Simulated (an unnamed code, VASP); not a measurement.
# BN: VASP beside the unnamed code, part 2 of 2

Aim: how closely do two programs agree when they are given the same cell, functional and k mesh? The cell is taken from a series of runs on this material, whose earlier steps may have relaxed, scaled, displaced or heated it; both programs get it as it stands.

VASP 6.6.1 and the unnamed code.

So far: Starting point; the unnamed code: zone-centre phonons, r2SCAN.

## Step 3: VASP: zone-centre phonons, r2SCAN

Level of this step: r2SCAN; plane waves and PAW (B, N) (VASP).

The same cell, functional and mesh now go to VASP, with its own data sets.

Lines of VASP's logs that name or quote its potential files are left out.

Contents of INCAR:

```
SYSTEM = BN
PREC = Accurate
ENCUT = 660
EDIFF = 1E-08
NELM = 120
ISMEAR = 0
SIGMA = 0.01
LREAL = .FALSE.
ALGO = Normal
METAGGA = R2SCAN
LASPH = .TRUE.
NBANDS = 14
LORBIT = 11
LWAVE = .FALSE.
LCHARG = .FALSE.
ISIF = 2
IBRION = 6
NFREE = 2
POTIM = 0.015
NSW = 1
GGA_COMPAT = .FALSE.
EFERMI = MIDGAP
LMIXTAU = .TRUE.
KPAR = 2
```

Contents of POSCAR:

```
BN
1.0
    2.5000474996      0.0000000000      0.0000000000
   -1.2500237498      2.1651046453      0.0000000000
    0.0000000000      0.0000000000      6.8846385315
B N
2 2
Direct
    0.3333333333      0.6666666667      0.2500000000
    0.6666666667      0.3333333333      0.7500000000
    0.3333333333      0.6666666667      0.7500000000
    0.6666666667      0.3333333333      0.2500000000
```

Contents of KPOINTS:

```
Automatic mesh
0
Gamma
12 12 4
0 0 0
```

PAW data sets: B and N (PBE family, release 64).

Started as:

```sh
$ mpirun -np 2 vasp_std
```

Numbers of over 12 decimals in the logs are rounded to 6 here.

Log:

```text
[banner, memory and clock lines left out]
running    2 mpi-ranks, on    1 nodes
 distrk:  each k-point on    1 cores,    2 groups
 distr:  one band on    1 cores,    1 groups

 POSCAR found type information on POSCAR B N
 POSCAR found :  2 types and       4 ions
|                                                                             |
|               ----> ADVICE to this user running VASP <----                  |
|                                                                             |
|     You enforced a specific xc type in the INCAR file but a different       |
|     [... a line on the potential file left out ...]
|     I HOPE YOU KNOW WHAT YOU ARE DOING!                                     |
|                                                                             |

 LDA part: xc-table for (None), standard interpolation
 POSCAR, INCAR and KPOINTS ok, starting setup
 FFT: planning ... GRIDC
 FFT: planning ... GRID_SOFT
 FFT: planning ... GRID
 WAVECAR not read
 entering main loop
       N       E                     dE             d eps       ncg     rms          rms(c)
DAV:   1     0.669708350825E+02    0.66971E+02   -0.95004E+03  1596   0.131E+03
DAV:   2    -0.416408834399E+02   -0.10861E+03   -0.97560E+02  2200   0.294E+02
DAV:   3    -0.467059891393E+02   -0.50651E+01   -0.50334E+01  2124   0.656E+01
DAV:   4    -0.467504591868E+02   -0.44470E-01   -0.44453E-01  1874   0.632E+00
DAV:   5    -0.467509832097E+02   -0.52402E-03   -0.52394E-03  2124   0.668E-01    0.110E+01
DAV:   6    -0.404913046865E+02    0.62597E+01   -0.52289E+00  1998   0.192E+01    0.576E+00
DAV:   7    -0.381074644336E+02    0.23838E+01   -0.76190E-01  1872   0.871E+00    0.291E+00
DAV:   8    -0.403507580698E+02   -0.22433E+01   -0.14437E+00  1770   0.107E+01    0.190E+00
DAV:   9    -0.388395384732E+02    0.15112E+01   -0.48034E-01  1602   0.818E+00    0.284E-01
DAV:  10    -0.385960337132E+02    0.24350E+00   -0.63316E-02  1668   0.284E+00    0.219E-01
DAV:  11    -0.385307026188E+02    0.65331E-01   -0.18268E-02  1620   0.143E+00    0.169E-01
DAV:  12    -0.384665618751E+02    0.64141E-01   -0.30121E-02  1596   0.176E+00    0.129E-01
DAV:  13    -0.385802259354E+02   -0.11366E+00   -0.30462E-02  1596   0.158E+00    0.719E-02
DAV:  14    -0.385990985469E+02   -0.18873E-01   -0.31427E-03  1620   0.704E-01    0.279E-02
[...]
DAV:  19    -0.386008218862E+02   -0.12772E-05   -0.45588E-07  1800   0.760E-03    0.110E-03
DAV:  20    -0.386008221955E+02   -0.30931E-06   -0.49471E-08  1782   0.279E-03    0.211E-04
DAV:  21    -0.386008221114E+02    0.84145E-07   -0.63508E-09  1440   0.112E-03    0.276E-04
DAV:  22    -0.386008222280E+02   -0.11657E-06   -0.13827E-08  1516   0.128E-03    0.222E-04
DAV:  23    -0.386008221827E+02    0.45302E-07   -0.11235E-09  1266   0.394E-04    0.150E-04
DAV:  24    -0.386008222348E+02   -0.52099E-07   -0.13310E-09  1002   0.375E-04    0.616E-05
DAV:  25    -0.386008221842E+02    0.50564E-07   -0.56247E-10   864   0.280E-04    0.801E-06
DAV:  26    -0.386008221933E+02   -0.91413E-08   -0.57281E-11   846   0.873E-05
   1 F= -.38600822E+02 E0= -.38600822E+02  d E =0.000000E+00
[... from here on, the cycles between the ionic steps are left out ...]
   2 F= -.38596104E+02 E0= -.38596104E+02  d E =0.000000E+00
   3 F= -.38596104E+02 E0= -.38596104E+02  d E =0.000000E+00
   4 F= -.38599200E+02 E0= -.38599200E+02  d E =0.000000E+00
   5 F= -.38599200E+02 E0= -.38599200E+02  d E =0.000000E+00
   6 F= -.38596100E+02 E0= -.38596100E+02  d E =0.000000E+00
   7 F= -.38596100E+02 E0= -.38596100E+02  d E =0.000000E+00
   8 F= -.38599188E+02 E0= -.38599188E+02  d E =0.000000E+00
 Finite differences progress:
  Degree of freedom:   4/  4
  Displacement:        1/  2
  Total:               7/  8
 bond charge predicted
       N       E                     dE             d eps       ncg     rms          rms(c)
DAV:   1    -0.385998458872E+02   -0.65740E-03   -0.33862E+00  1932   0.144E+01    0.241E-01
DAV:   2    -0.385923321179E+02    0.75138E-02   -0.21915E-02  2322   0.159E+00    0.167E-01
DAV:   3    -0.385869011055E+02    0.54310E-02   -0.15983E-02  1956   0.148E+00    0.718E-02
DAV:   4    -0.385927411975E+02   -0.58401E-02   -0.12966E-02  1944   0.130E+00    0.284E-02
DAV:   5    -0.385987519009E+02   -0.60107E-02   -0.37967E-03  1932   0.726E-01    0.135E-02
DAV:   6    -0.385991477057E+02   -0.39580E-03   -0.13915E-04  2304   0.135E-01    0.546E-03
DAV:   7    -0.385991803345E+02   -0.32629E-04   -0.21040E-05  2040   0.545E-02    0.284E-03
DAV:   8    -0.385991862621E+02   -0.59276E-05   -0.40199E-06  2136   0.283E-02    0.117E-03
DAV:   9    -0.385991883162E+02   -0.20540E-05   -0.15066E-06  2010   0.142E-02    0.609E-04
DAV:  10    -0.385991882969E+02    0.19234E-07   -0.22552E-07  2268   0.567E-03    0.241E-04
DAV:  11    -0.385991884234E+02   -0.12644E-06   -0.13383E-07  1986   0.441E-03    0.152E-04
DAV:  12    -0.385991885093E+02   -0.85895E-07   -0.36480E-08  1986   0.231E-03    0.888E-05
DAV:  13    -0.385991885030E+02    0.62851E-08   -0.26317E-09  2004   0.712E-04
   9 F= -.38599189E+02 E0= -.38599189E+02  d E =0.000000E+00
 Finite differences progress:
  Degree of freedom:   4/  4
  Displacement:        2/  2
  Total:               8/  8
```

OUTCAR, selected parts (step 3):

```text
ion  position               nearest neighbor table
   1  0.333  0.667  0.250-   4 1.44   4 1.44   4 1.44
   2  0.667  0.333  0.750-   3 1.44   3 1.44   3 1.44
   3  0.333  0.667  0.750-   2 1.44   2 1.44   2 1.44
   4  0.667  0.333  0.250-   1 1.44   1 1.44   1 1.44

  LATTYP: Found a hexagonal cell.
 ALAT       =     2.5000474996
 C/A-ratio  =     2.7538030908

 Subroutine GETGRP returns: Found 24 space group operations
 (whereof 12 operations were pure point group operations)

The static configuration has the point symmetry D_3d.
 The point group associated with its full space group is D_6h.

 Found     57 irreducible k-points:

   k-points           NKPTS =     57   k-points in BZ     NKDIM =     57   number of bands    NBANDS=     14

   dimension x,y,z NGX =    24 NGY =   24 NGZ =   60
   dimension x,y,z NGXF=    48 NGYF=   48 NGZF=  120

   ENCUT  =  660.0 eV  48.51 Ry    6.96 a.u.   5.24  5.24 14.42*2*pi/ulx,y,z

   NELECT =      16.0000    total number of electrons

 k-points in reciprocal lattice and weights: Automatic mesh
   0.00000000  0.00000000  0.00000000       0.002
   0.08333333  0.00000000  0.00000000       0.010
   0.16666667  0.00000000  0.00000000       0.010
   0.25000000 -0.00000000  0.00000000       0.010
   0.33333333  0.00000000  0.00000000       0.010
   0.41666667  0.00000000  0.00000000       0.010
   0.50000000 -0.00000000  0.00000000       0.005
   0.08333333  0.08333333  0.00000000       0.010
   0.16666667  0.08333333  0.00000000       0.021
[...]
0.33333333  0.25000000  0.50000000       0.021
   0.33333333  0.33333333  0.50000000       0.003

 average (electrostatic) potential at core
       1 -30.7888       2 -30.7892       3 -68.1096       4 -68.1097

 E-fermi :   4.2101

 k-point     1 :       0.0000    0.0000    0.0000
  band No.  band energies     occupation
    ...
      4      -2.6723      2.00000
      5       0.3977      2.00000
      6       0.3977      2.00000
      7       0.4245      2.00000
      8       0.4245      2.00000
      9       7.1294      0.00000
     10      12.3354      0.00000
     11      14.0973      0.00000
     12      14.0973      0.00000
     13      14.1948      0.00000
    ...

 k-point     2 :       0.0833    0.0000    0.0000
  band No.  band energies     occupation
    ...
      4      -2.4948      2.00000
      5      -0.1903      2.00000
      6      -0.1689      2.00000
      7       0.1254      2.00000
      8       0.1555      2.00000
      9       7.3831      0.00000
     10      12.2960      0.00000
     11      13.9312      0.00000
     12      14.1178      0.00000
     13      14.7246      0.00000
    ...

 k-point     3 :       0.1667    0.0000    0.0000
  band No.  band energies     occupation
    ...
      4      -1.9733      2.00000
      5      -1.6801      2.00000
      6      -1.6542      2.00000
      7      -0.5370      2.00000
      8      -0.5008      2.00000
      9       8.0592      0.00000
     10      12.0401      0.00000
     11      13.5288      0.00000
     12      13.9986      0.00000
     13      14.0437      0.00000
    ...

  Total        0.2482212      0.2482212     -0.0422814      0.0000000     -0.0000000      0.0000000
  in kB       10.6718839     10.6718839     -1.8178214      0.0000000     -0.0000000      0.0000000
  external PRESSURE =       6.5086488 kB  Pullay stress =       0.0000000 kB

  energy-cutoff  :      660.00
  volume of cell :       37.27
      direct lattice vectors                 reciprocal lattice vectors
     2.500047500  0.000000000  0.000000000     0.399992400  0.230935720  0.000000000
    -1.250023750  2.165104645  0.000000000     0.000000000  0.461871440  0.000000000
     0.000000000  0.000000000  6.884638532     0.000000000  0.000000000  0.145250908

 POSITION                                       TOTAL-FORCE (eV/Angst)
 -----------------------------------------------------------------------------------
     -0.00000      1.44340      1.72116         0.000000     -0.000000      0.012187
      1.25002      0.72170      5.16348         0.000000     -0.000000     -0.213957
     -0.00000      1.44340      5.14848        -0.000000      0.000000      0.217658
      1.25002      0.72170      1.72116        -0.000000      0.000000     -0.015888
 -----------------------------------------------------------------------------------
    total drift:                                0.000000     -0.000000      0.000525

  FREE ENERGIE OF THE ION-ELECTRON SYSTEM (eV)
  ---------------------------------------------------
  free  energy   TOTEN  =       -38.5991885030 eV

  energy  without entropy=      -38.5991885030  energy(sigma->0) =      -38.59918850

 Eigenvectors and eigenvalues of the dynamical matrix
 ----------------------------------------------------

   1 f  =   40.993884 THz   257.572171 2PiTHz 1367.408789 cm-1   169.537006 meV
             X         Y         Z           dx          dy          dz
     -0.000000  1.443403  1.721160    -0.530995   -0.000007    0.000000
      1.250024  0.721702  5.163479     0.530995    0.000007    0.000000
     -0.000000  1.443403  5.163479    -0.466952   -0.000006   -0.000000
      1.250024  0.721702  1.721160     0.466952    0.000006    0.000000

   2 f  =   40.993884 THz   257.572171 2PiTHz 1367.408789 cm-1   169.537006 meV
             X         Y         Z           dx          dy          dz
     -0.000000  1.443403  1.721160     0.000007   -0.530995    0.000000
      1.250024  0.721702  5.163479    -0.000007    0.530995    0.000000
     -0.000000  1.443403  5.163479     0.000006   -0.466952   -0.000000
      1.250024  0.721702  1.721160    -0.000006    0.466952    0.000000

   3 f  =   40.991288 THz   257.555859 2PiTHz 1367.322191 cm-1   169.526269 meV
             X         Y         Z           dx          dy          dz
     -0.000000  1.443403  1.721160    -0.531192   -0.000002    0.000000
      1.250024  0.721702  5.163479    -0.531192   -0.000002    0.000000
     -0.000000  1.443403  5.163479     0.466728    0.000002   -0.000000
      1.250024  0.721702  1.721160     0.466728    0.000002    0.000000

   4 f  =   40.991288 THz   257.555859 2PiTHz 1367.322191 cm-1   169.526269 meV
             X         Y         Z           dx          dy          dz
     -0.000000  1.443403  1.721160     0.000002   -0.531192    0.000000
      1.250024  0.721702  5.163479     0.000002   -0.531192    0.000000
     -0.000000  1.443403  5.163479    -0.000002    0.466728   -0.000000
      1.250024  0.721702  1.721160    -0.000002    0.466728    0.000000

   5 f  =   24.732672 THz   155.399960 2PiTHz  824.993129 cm-1   102.286066 meV
             X         Y         Z           dx          dy          dz
     -0.000000  1.443403  1.721160    -0.000000   -0.000000    0.530557
      1.250024  0.721702  5.163479     0.000000    0.000000   -0.530557
     -0.000000  1.443403  5.163479     0.000000   -0.000000    0.467450
      1.250024  0.721702  1.721160    -0.000000    0.000000   -0.467450

   6 f  =   23.210627 THz   145.836670 2PiTHz  774.223176 cm-1    95.991397 meV
             X         Y         Z           dx          dy          dz
     -0.000000  1.443403  1.721160    -0.000000   -0.000000   -0.531109
      1.250024  0.721702  5.163479     0.000000    0.000000   -0.531109
     -0.000000  1.443403  5.163479     0.000000   -0.000000    0.466823
      1.250024  0.721702  1.721160    -0.000000    0.000000    0.466823

   7 f  =    2.812649 THz    17.672393 2PiTHz   93.819863 cm-1    11.632175 meV
             X         Y         Z           dx          dy          dz
     -0.000000  1.443403  1.721160    -0.000000    0.000000   -0.467450
      1.250024  0.721702  5.163479     0.000000   -0.000000    0.467450
     -0.000000  1.443403  5.163479     0.000000   -0.000000    0.530557
      1.250024  0.721702  1.721160    -0.000000    0.000000   -0.530557

   8 f  =    1.218611 THz     7.656760 2PiTHz   40.648492 cm-1     5.039768 meV
             X         Y         Z           dx          dy          dz
     -0.000000  1.443403  1.721160    -0.466952    0.000210    0.000000
      1.250024  0.721702  5.163479     0.466952   -0.000210    0.000000
     -0.000000  1.443403  5.163479     0.530995   -0.000238    0.000000
      1.250024  0.721702  1.721160    -0.530995    0.000238    0.000000

   9 f  =    1.218611 THz     7.656760 2PiTHz   40.648492 cm-1     5.039768 meV
             X         Y         Z           dx          dy          dz
     -0.000000  1.443403  1.721160     0.000210    0.466952    0.000000
      1.250024  0.721702  5.163479    -0.000210   -0.466952   -0.000000
     -0.000000  1.443403  5.163479    -0.000238   -0.530995   -0.000000
      1.250024  0.721702  1.721160     0.000238    0.530995   -0.000000

  10 f/i=    0.001944 THz     0.012217 2PiTHz    0.064856 cm-1     0.008041 meV
             X         Y         Z           dx          dy          dz
     -0.000000  1.443403  1.721160     0.110109    0.453553   -0.000000
      1.250024  0.721702  5.163479     0.110109    0.453553   -0.000000
     -0.000000  1.443403  5.163479     0.125317    0.516198   -0.000000
      1.250024  0.721702  1.721160     0.125317    0.516198   -0.000000

  11 f/i=    0.001944 THz     0.012217 2PiTHz    0.064856 cm-1     0.008041 meV
             X         Y         Z           dx          dy          dz
     -0.000000  1.443403  1.721160    -0.453553    0.110109    0.000000
      1.250024  0.721702  5.163479    -0.453553    0.110109    0.000000
     -0.000000  1.443403  5.163479    -0.516198    0.125317    0.000000
      1.250024  0.721702  1.721160    -0.516198    0.125317    0.000000

  12 f/i=    0.003045 THz     0.019134 2PiTHz    0.101577 cm-1     0.012594 meV
             X         Y         Z           dx          dy          dz
     -0.000000  1.443403  1.721160     0.000000    0.000000    0.466823
      1.250024  0.721702  5.163479     0.000000    0.000000    0.466823
     -0.000000  1.443403  5.163479     0.000000    0.000000    0.531109
      1.250024  0.721702  1.721160     0.000000    0.000000    0.531109

 ELASTIC MODULI CONTR FROM IONIC RELAXATION (kBar)
 Direction    XX          YY          ZZ          XY          YZ          ZX
 --------------------------------------------------------------------------------
 XX        -312.9286    312.9286     -0.0000     -0.0000      0.0000      0.0000
 YY         312.9286   -312.9286      0.0000      0.0000     -0.0000      0.0000
 ZZ          -0.0000      0.0000     -0.0000     -0.0000      0.0000      0.0000
 XY          -0.0000      0.0000     -0.0000   -312.9286      0.0000      0.0000
 YZ           0.0000     -0.0000      0.0000      0.0000     -0.0000      0.0000
 ZX           0.0000      0.0000      0.0000      0.0000      0.0000      0.0000
 --------------------------------------------------------------------------------

 total charge
# of ion       s       p       d       tot
------------------------------------------
    1        0.746   1.408   0.000   2.154
    2        0.746   1.408   0.000   2.154
    3        1.235   2.821   0.000   4.056
    4        1.235   2.821   0.000   4.056
--------------------------------------------------
tot          3.963   8.457   0.000  12.421

[... 3 further parts left out ...]
```

Levels, forces or a CONTCAR printed for this step are those of its last displaced cell, not of the structure at rest.

## Step 4: Side by side

Known differences besides the potentials themselves: VASP keeps PBE cores, the unnamed code makes them for the functional; fixed occupations in the unnamed code, narrow Gaussian smearing in VASP; the cutoff is 500 eV in the unnamed code and 660 eV in VASP; VASP uses finite displacements, the unnamed code perturbation theory. Total energies have different zeros and are not compared.

The two programs side by side:

| quantity | unnamed code | VASP | difference |
| --- | --- | --- | --- |
| optical mode 1 to 2 (cm⁻¹) | 40.0 | 40.6 | -0.6 |
| optical mode 3 (cm⁻¹) | 93.2 | 93.8 | -0.67 % |
| optical mode 4 (cm⁻¹) | 775.3 | 774.2 | +0.14 % |
| optical mode 5 (cm⁻¹) | 824.8 | 825.0 | -0.02 % |
| optical mode 6 to 9 (cm⁻¹) | 1370.4 | 1367.3 | +0.23 % |

Modes are paired by rising frequency, not by their patterns, so a pair may set unlike modes beside each other; they are those without the splitting of longitudinal modes.

## Step 5: Summary of results

| Quantity | Value |
| --- | --- |
| r.m.s. difference of the optical zone-centre modes, each program's sorted by frequency (zone-centre phonons, r2SCAN) | 2.1 cm⁻¹ |
| difference in optical mode 3 (zone-centre phonons, r2SCAN) | -0.7 % |

**Reading.** The r.m.s. difference of the optical zone-centre modes, each program's sorted by frequency is 2.1 cm⁻¹ (zone-centre phonons, r2SCAN). Among the rows given in per cent, the largest difference of the zone-centre phonons, r2SCAN pair is in optical mode 3, -0.7 %. Such differences can come from data sets, numerical settings and the points named under the comparisons, not from the functional's error against experiment.

[Lines on the potential files, build, host, timing and source positions are cut from VASP's logs without a mark.]

[Logs are printed without paths, hosts, clocks, repeated set-up lines and the standing remarks that a program may print on its own settings, such as how far it seeks lower states.]

[Hosts, paths, dates, database ids (printed as entryN), source tags and the programs' standing remarks are cut or masked in the printed files.]

[VASP runs that did not converge can be left out without a line of their own.]
